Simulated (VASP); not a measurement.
# Si (I4/mmm) in VASP: further runs

Runs on Si. Level: PBE. Tasks: single point.

Everything below comes from runs of VASP 6.6.1. Logs are shortened: lines on timing, memory, paths and dates and some standing lists are left out, and cuts for length are marked.

### Step 1. The cell of the first run

The structure is tetragonal, space group I4/mmm (No. 139). The conventional cell has a = 6.942 Å, b = 6.942 Å, c = 3.861 Å, α = 90.00°, β = 90.00°, γ = 90.00°. Within 3.2 Å of Si (site symmetry m2m) lie 4 Si at 2.39 to 2.48 Å.

### Step 2. Single point, PBE

Input file INCAR:

```
SYSTEM = Si
PREC = Accurate ; ENCUT = 520
EDIFF = 1E-6 ; ISMEAR = 0
SIGMA = 0.05 ; LREAL = .False.
LASPH = .True. ; NELM = 60
ALGO = Normal ; ISIF = 2
LWAVE = .False. ; LCHARG = .False.
GGA = PE ; NBANDS = 16
```

Input file KPOINTS:

```
regular mesh
0
Gamma
  10 10 10
  0 0 0
```

Input file POSCAR:

```
Si
1.0
   -3.4710425875      3.4710425875      1.9304179815
    3.4710425875     -3.4710425875      1.9304179815
    3.4710425875      3.4710425875     -1.9304179815
Si
4
Direct
    0.1786105079      0.1786105079      0.3572210158
    0.8213894921      0.8213894921      0.6427789842
    0.1786105079      0.8213894921      0.0000000000
    0.8213894921      0.1786105079      0.0000000000
```

Potentials or basis: VASP PAW PBE potentials, release 64 (Si).

The run is started by

```console
$ cat potpaw_PBE.64/Si/POTCAR > POTCAR
$ mpirun -np 1 vasp_std > vasp.out
```

OUTCAR:

```text
SYSTEM = Si
   PREC = Accurate
   ENCUT = 520
   EDIFF = 1E-6
   ISMEAR = 0
   LREAL = .False.
   LASPH = .True.
   NELM = 60
   ISIF = 2
   GGA = PE

 ion  position               nearest neighbor table
   1  0.179  0.179  0.357-   2 2.39   2 2.39   3 2.48   4 2.48
   2  0.821  0.821  0.643-   1 2.39   1 2.39   4 2.48   3 2.48
   3  0.179  0.821  0.000-   4 2.39   4 2.39   2 2.48   1 2.48
   4  0.821  0.179  0.000-   3 2.39   3 2.39   2 2.48   1 2.48

  LATTYP: Found a body centered tetragonal cell.
 ALAT       =     6.9420851750
 C/A-ratio  =     0.5561493220

  Lattice vectors:

 A1 = (  -3.4710425875,   3.4710425875,   1.9304179815)
 A2 = (   3.4710425875,  -3.4710425875,   1.9304179815)
 A3 = (   3.4710425875,   3.4710425875,  -1.9304179815)

Analysis of symmetry for initial positions (statically):
=====================================================================
 Subroutine PRICEL returns:
 Original cell was already a primitive cell.

 Routine SETGRP: Setting up the symmetry group for a
 body centered tetragonal supercell.

 Subroutine GETGRP returns: Found 16 space group operations
 (whereof 16 operations were pure point group operations)
 out of a pool of 16 trial point group operations.

The static configuration has the point symmetry D_4h.

Analysis of symmetry for dynamics (positions and initial velocities):
=====================================================================
 Subroutine PRICEL returns:
 Original cell was already a primitive cell.

 Routine SETGRP: Setting up the symmetry group for a
 body centered tetragonal supercell.

 Subroutine GETGRP returns: Found 16 space group operations
 (whereof 16 operations were pure point group operations)
 out of a pool of 16 trial point group operations.

The dynamic configuration has the point symmetry D_4h.

 Subroutine INISYM returns: Found 16 space group operations
 (whereof 16 operations are pure point group operations),
 and found     1 'primitive' translations

----------------------------------------------------------------------------------------

                                     Primitive cell

  volume of cell :      93.0318

  direct lattice vectors                    reciprocal lattice vectors
    -3.471042587  3.471042587  1.930417981     0.000000000  0.144048938  0.259011263
     3.471042587 -3.471042587  1.930417981     0.144048938  0.000000000  0.259011263
     3.471042587  3.471042587 -1.930417981     0.144048938  0.144048938  0.000000000

  length of vectors
     5.274730976  5.274730976  5.274730976     0.296372960  0.296372960  0.203715962

  position of ions in fractional coordinates (direct lattice)
     0.178610508  0.178610508  0.357221016
     0.821389492  0.821389492  0.642778984
     0.178610508  0.821389492  0.000000000
     0.821389492  0.178610508  0.000000000

  ion indices of the primitive-cell ions
   primitive index   ion index
                 1           1
                 2           2
                 3           3
                 4           4

----------------------------------------------------------------------------------------

 KPOINTS: regular mesh

Automatic generation of k-mesh.
 Grid dimensions read from file:
 generate k-points for:   10   10   10

 Generating k-lattice:

  Cartesian coordinates                     Fractional coordinates (reciprocal lattice)
     0.000000000  0.014404894  0.025901126     0.100000000  0.000000000  0.000000000
     0.014404894  0.000000000  0.025901126     0.000000000  0.100000000  0.000000000
     0.014404894  0.014404894  0.000000000     0.000000000  0.000000000  0.100000000

  Length of vectors
     0.029637296  0.029637296  0.020371596

  Shift w.r.t. Gamma in fractional coordinates (k-lattice)
     0.000000000  0.000000000  0.000000000

 Subroutine IBZKPT returns following result:
 ===========================================

 Found    102 irreducible k-points:

 Following reciprocal coordinates:
            Coordinates               Weight
  0.000000  0.000000  0.000000      1.000000
  0.100000  0.000000 -0.000000      8.000000
  0.200000  0.000000 -0.000000      8.000000
  0.300000  0.000000 -0.000000      8.000000
  0.400000  0.000000  0.000000      8.000000
  0.500000  0.000000  0.000000      4.000000
[... 16 lines left out ...]
  0.300000  0.300000 -0.000000      8.000000
  0.400000  0.300000 -0.000000     16.000000
 [... further k-points ...]
   k-points           NKPTS =    102   k-points in BZ     NKDIM =    102   number of bands    NBANDS=     16
   number of dos      NEDOS =    301   number of ions     NIONS =      4
   total plane-waves  NPLWV =  64000
   dimension x,y,z NGX =    40 NGY =   40 NGZ =   40
   dimension x,y,z NGXF=    80 NGYF=   80 NGZF=   80
   ions per type =               4
   NGX,Y,Z   is equivalent  to a cutoff of  12.61, 12.61, 12.61 a.u.
   NGXF,Y,Z  is equivalent  to a cutoff of  25.21, 25.21, 25.21 a.u.
 SYSTEM =  Si
   PREC   = accura    normal or accurate (medium, high low for compatibility)
   ISTART =      0    job   : 0-new  1-cont  2-samecut
   ICHARG =      2    charge: 1-file 2-atom 10-const
   ISPIN  =      1    spin polarized calculation?
   LNONCOLLINEAR =      F non collinear calculations
   LSORBIT =      F    spin-orbit coupling
   LASPH  =      T    aspherical Exc in radial PAW
   ENCUT  =  520.0 eV  38.22 Ry    6.18 a.u.   9.81  9.81  9.81*2*pi/ulx,y,z
   NELM   =     60;   NELMIN=  2; NELMDL= -5     # of ELM steps
   EDIFF  = 0.1E-05   stopping-criterion for ELM
   LREAL  =      F    real-space projection
   EDIFFG = 0.1E-04   stopping-criterion for IOM
   NSW    =      0    number of steps for IOM
   IBRION =     -1    ionic relax: 0-MD 1-quasi-New 2-CG
   NFREE  =      0    steps in history (QN), initial steepest desc. (CG)
   ISIF   =      2    stress and relaxation
   ISYM   =      2    0-nonsym 1-usesym 2-fastsym
   POTIM  = 0.5000    time-step for ionic-motion
   TEBEG  =    0.0;   TEEND  =   0.0 temperature during run
   PSTRESS=    0.0 pullay stress
   NELECT =      16.0000    total number of electrons
   NUPDOWN=      -1.0000    fix difference up-down
   EMIN   =  10.00;   EMAX   =-10.00  energy-range for DOS
   EFERMI =   0.00;   METHOD = LEGACY
   ISMEAR =     0;   SIGMA  =   0.05  broadening in eV -4-tet -1-fermi 0-gaus
   EFERMI_NEDOS =   21; number of points for ismear=-14 and -15
   IALGO  =     38    algorithm
   IMIX   =      4    mixing-type and parameters
     AMIX     =   0.40;   BMIX     =  1.00
     AMIX_MAG =   1.60;   BMIX_MAG =  1.00
  volume/ion in A,a.u.               =      23.26       156.95
  Fermi-wavevector in a.u.,A,eV,Ry     =   0.910412  1.720428 11.277177  0.828849
  Thomas-Fermi vector in A             =   2.034571
   LORBIT       =      0    0 simple, 1 ext, 2 COOP (PROOUT), +10 PAW based schemes
   GGA     = PE    functional components
   LHFCALC =     F    Hartree Fock is set to
   AEXX    =    0.0000 exact exchange contribution
   IVDW    =     0    specifies the selected vdW correction
   LEPSILON=     F    determine dielectric tensor
   LRPA    =     F    only Hartree local field effects (RPA)
 non-spin polarized calculation
 Gauss-broadening in eV      SIGMA  =   0.05
  energy-cutoff  :      520.00
  volume of cell :       93.03
 maximum number of plane-waves:      2522
   NGX = 19   NGY = 19   NGZ = 19

 number of electron      16.0000000 magnetization

 Free energy of the ion-electron system (eV)
  ---------------------------------------------------
  ext. energy  EPLUGINS =         0.00000000
  ---------------------------------------------------
  free energy    TOTEN  =       -21.14589894 eV

  energy without entropy =      -21.14589894  energy(sigma->0) =      -21.14589894

 E-fermi :   4.7020     XC(G=0):  -8.7364

 val. band max:        4.5105238064   @ k =   0.5000   0.5000   0.5000
 cond. band min:       4.9026787722   @ k =   0.3000   0.2000   0.2000
 fundamental gap:      0.3921549658
 Fermi energy:         4.7019766769

 k-point     1 :       0.0000    0.0000    0.0000
  band No.  band energies     occupation
      1      -6.8464      2.00000
      2      -3.2598      2.00000
      3      -0.7700      2.00000
      4      -0.7700      2.00000
      5       1.1854      2.00000
      6       3.3832      2.00000
[... 8 lines left out ...]
     15      10.5181      0.00000
     16      11.4369      0.00000

 k-point     2 :       0.1000    0.0000   -0.0000
  band No.  band energies     occupation
      1      -6.7391      2.00000
      2      -3.2553      2.00000
      3      -0.8890      2.00000
      4      -0.6428      2.00000
      5       1.2635      2.00000
      6       2.7722      2.00000
[... 8 lines left out ...]
     15       9.9572      0.00000
     16      12.0355      0.00000

 k-point     3 :       0.2000    0.0000   -0.0000
  band No.  band energies     occupation
      1      -6.4224      2.00000
      2      -3.2082      2.00000
      3      -1.2536      2.00000
      4      -0.4348      2.00000
      5       1.3809      2.00000
      6       1.7639      2.00000
[... 8 lines left out ...]
     15       9.7989      0.00000
     16      10.8523      0.00000

 k-point     4 :       0.3000    0.0000   -0.0000
  band No.  band energies     occupation
      1      -5.9177      2.00000
      2      -3.0661      2.00000
      3      -1.9124      2.00000
      4      -0.6180      2.00000
      5       0.9831      2.00000
      6       1.4878      2.00000
[... 8 lines left out ...]
     15      11.0526      0.00000
     16      11.1015      0.00000
[... 324 lines left out ...]
 k-point    22 :      -0.2000    0.2000    0.0000
  band No.  band energies     occupation
      1      -6.6506      2.00000
      2      -3.8685      2.00000
      3      -0.7341      2.00000
      4      -0.6259      2.00000
      5       1.9430      2.00000
      6       3.1592      2.00000
[... 8 lines left out ...]
     15      10.9031      0.00000
     16      11.9325      0.00000

 k-point    23 :       0.3000    0.3000   -0.0000
  band No.  band energies     occupation
      1      -4.8453      2.00000
      2      -3.6981      2.00000
      3      -2.8525      2.00000
      4      -0.9149      2.00000
      5       0.4776      2.00000
      6       2.0916      2.00000
[... 8 lines left out ...]
     15      10.4648      0.00000
     16      12.3854      0.00000

 k-point    24 :       0.4000    0.3000   -0.0000
  band No.  band energies     occupation
      1      -5.2557      2.00000
      2      -4.2646      2.00000
      3      -2.2035      2.00000
      4      -0.2694      2.00000
      5       0.7369      2.00000
      6       1.9158      2.00000
[... 8 lines left out ...]
     15      10.5817      0.00000
     16      11.3561      0.00000

 [... further k-points ...]

------------------------ aborting loop because EDIFF is reached ----------------------------------------

  FORCE on cell =-STRESS in cart. coord.  units (eV):
  Direction    XX          YY          ZZ          XY          YZ          ZX
  --------------------------------------------------------------------------------------
  -------------------------------------------------------------------------------------
  Total       -3.9004307     -3.9004307     -0.9381797      0.0000000      0.0000000     -0.0000000
  in kB      -67.1725624    -67.1725624    -16.1571732      0.0000000      0.0000000     -0.0000000
  external PRESSURE =     -50.1674326 kB  Pullay stress =       0.0000000 kB

 VOLUME and BASIS-vectors are now :
 -----------------------------------------------------------------------------
  energy-cutoff  :      520.00
  volume of cell :       93.03
      direct lattice vectors                 reciprocal lattice vectors
    -3.471042587  3.471042587  1.930417981     0.000000000  0.144048938  0.259011263
     3.471042587 -3.471042587  1.930417981     0.144048938  0.000000000  0.259011263
     3.471042587  3.471042587 -1.930417981     0.144048938  0.144048938  0.000000000

 POSITION                                       TOTAL-FORCE (eV/Angst)
 -----------------------------------------------------------------------------------
      1.23993      1.23993     -0.00000        -0.249398     -0.249398     -0.000000
      2.23111      2.23111      1.93042         0.249398      0.249398      0.000000
      2.23111     -2.23111      1.93042         0.249398     -0.249398      0.000000
     -2.23111      2.23111      1.93042        -0.249398      0.249398      0.000000
 -----------------------------------------------------------------------------------
    total drift:                               -0.000000     -0.000000      0.000000

  FREE ENERGIE OF THE ION-ELECTRON SYSTEM (eV)
  ---------------------------------------------------
  free  energy   TOTEN  =       -21.1458989382 eV

  energy  without entropy=      -21.1458989381  energy(sigma->0) =      -21.14589894
```

Wall time 71 s (1 thread of Intel Xeon 6975P-C (Granite Rapids), shared host); peak memory 0.28 GiB.

What came out:

```
Free energy            : -21.1459 eV
Pressure               : -5.0 GPa
Largest force          : 0.353 eV/Å
Band gap on the k mesh : 0.39 eV, indirect (least direct gap 0.92 eV)
```

Forces on the atoms (eV/Å):
```
Si  -0.249 -0.249  0.000
Si   0.249  0.249  0.000
Si   0.249 -0.249  0.000
Si  -0.249  0.249  0.000
```

Stress tensor (GPa, compression positive):
```
-6.72  0.00  0.00
 0.00 -6.72  0.00
 0.00  0.00 -1.62
```

A k mesh can miss the band edges.

### Step 3. Single point, PBE

This run uses another cell than the first one, of 24.97 Å³/atom, 1.074 times its volume.

Input file INCAR:

```
ALGO = Normal ; EDIFF = 1E-6
ENCUT = 520 ; GGA = PE
ISIF = 2 ; ISMEAR = 0
LASPH = True ; LCHARG = False
LREAL = False ; LWAVE = False
NBANDS = 16 ; NELM = 60
PREC = Accurate ; SIGMA = 0.05
```

Input file KPOINTS:

```
k-points
0
Gamma
  10 10 10
```

Input file POSCAR:

```
Si
1.0
   -3.5965019582      3.5965019582      1.9304179815
    3.5965019582     -3.5965019582      1.9304179815
    3.5965019582      3.5965019582     -1.9304179815
Si
4
Direct
    0.1786105079      0.1786105079      0.3572210158
    0.8213894921      0.8213894921      0.6427789842
    0.1786105079      0.8213894921      0.0000000000
    0.8213894921      0.1786105079      0.0000000000
```

Potentials or basis: VASP PAW PBE potentials, release 64 (Si).

The run is started by

```console
$ cat potpaw_PBE.64/Si/POTCAR > POTCAR
$ mpirun -np 1 vasp_std > vasp.out
```

Wall time 72 s (1 thread of Intel Xeon 6975P-C (Granite Rapids), shared host); peak memory 0.28 GiB.

The run converged. Its results:

```
Free energy            : -20.7597 eV
Pressure               : -8.2 GPa
Largest force          : 0.478 eV/Å
Band gap on the k mesh : 0.26 eV, indirect (least direct gap 1.26 eV)
```

Forces in eV/Å, atoms in the order of the input:
```
Si  -0.338 -0.338  0.000
Si   0.338  0.338  0.000
Si   0.338 -0.338  0.000
Si  -0.338  0.338  0.000
```

Stress tensor (GPa, compression positive):
```
-11.01   0.00   0.00
  0.00 -11.01   0.00
  0.00   0.00  -2.59
```

Levels at points of the mesh, in eV from the valence-band top:
```csv
k point,band 4,band 5,band 6,band 7,band 8,band 9,band 10,band 11,band 12,band 13
"(0.00, 0.00, 0.00)",-5.14,-3.08,-0.91,-0.91,-0.24,1.05,1.05,2.22,2.68,2.68
"(0.50, 0.00, 0.00)",-5.89,-3.64,-2.87,-1.78,-1.36,1.05,1.87,3.05,3.48,3.49
"(0.50, 0.50, 0.00)",-4.70,-2.37,-1.75,-1.23,-0.98,1.86,2.06,2.49,3.37,4.49
"(0.50, 0.50, 0.50)",-4.07,-1.95,-0.07,-0.07,0.00,1.26,1.38,2.65,3.87,4.71
```

A k mesh can miss the band edges.
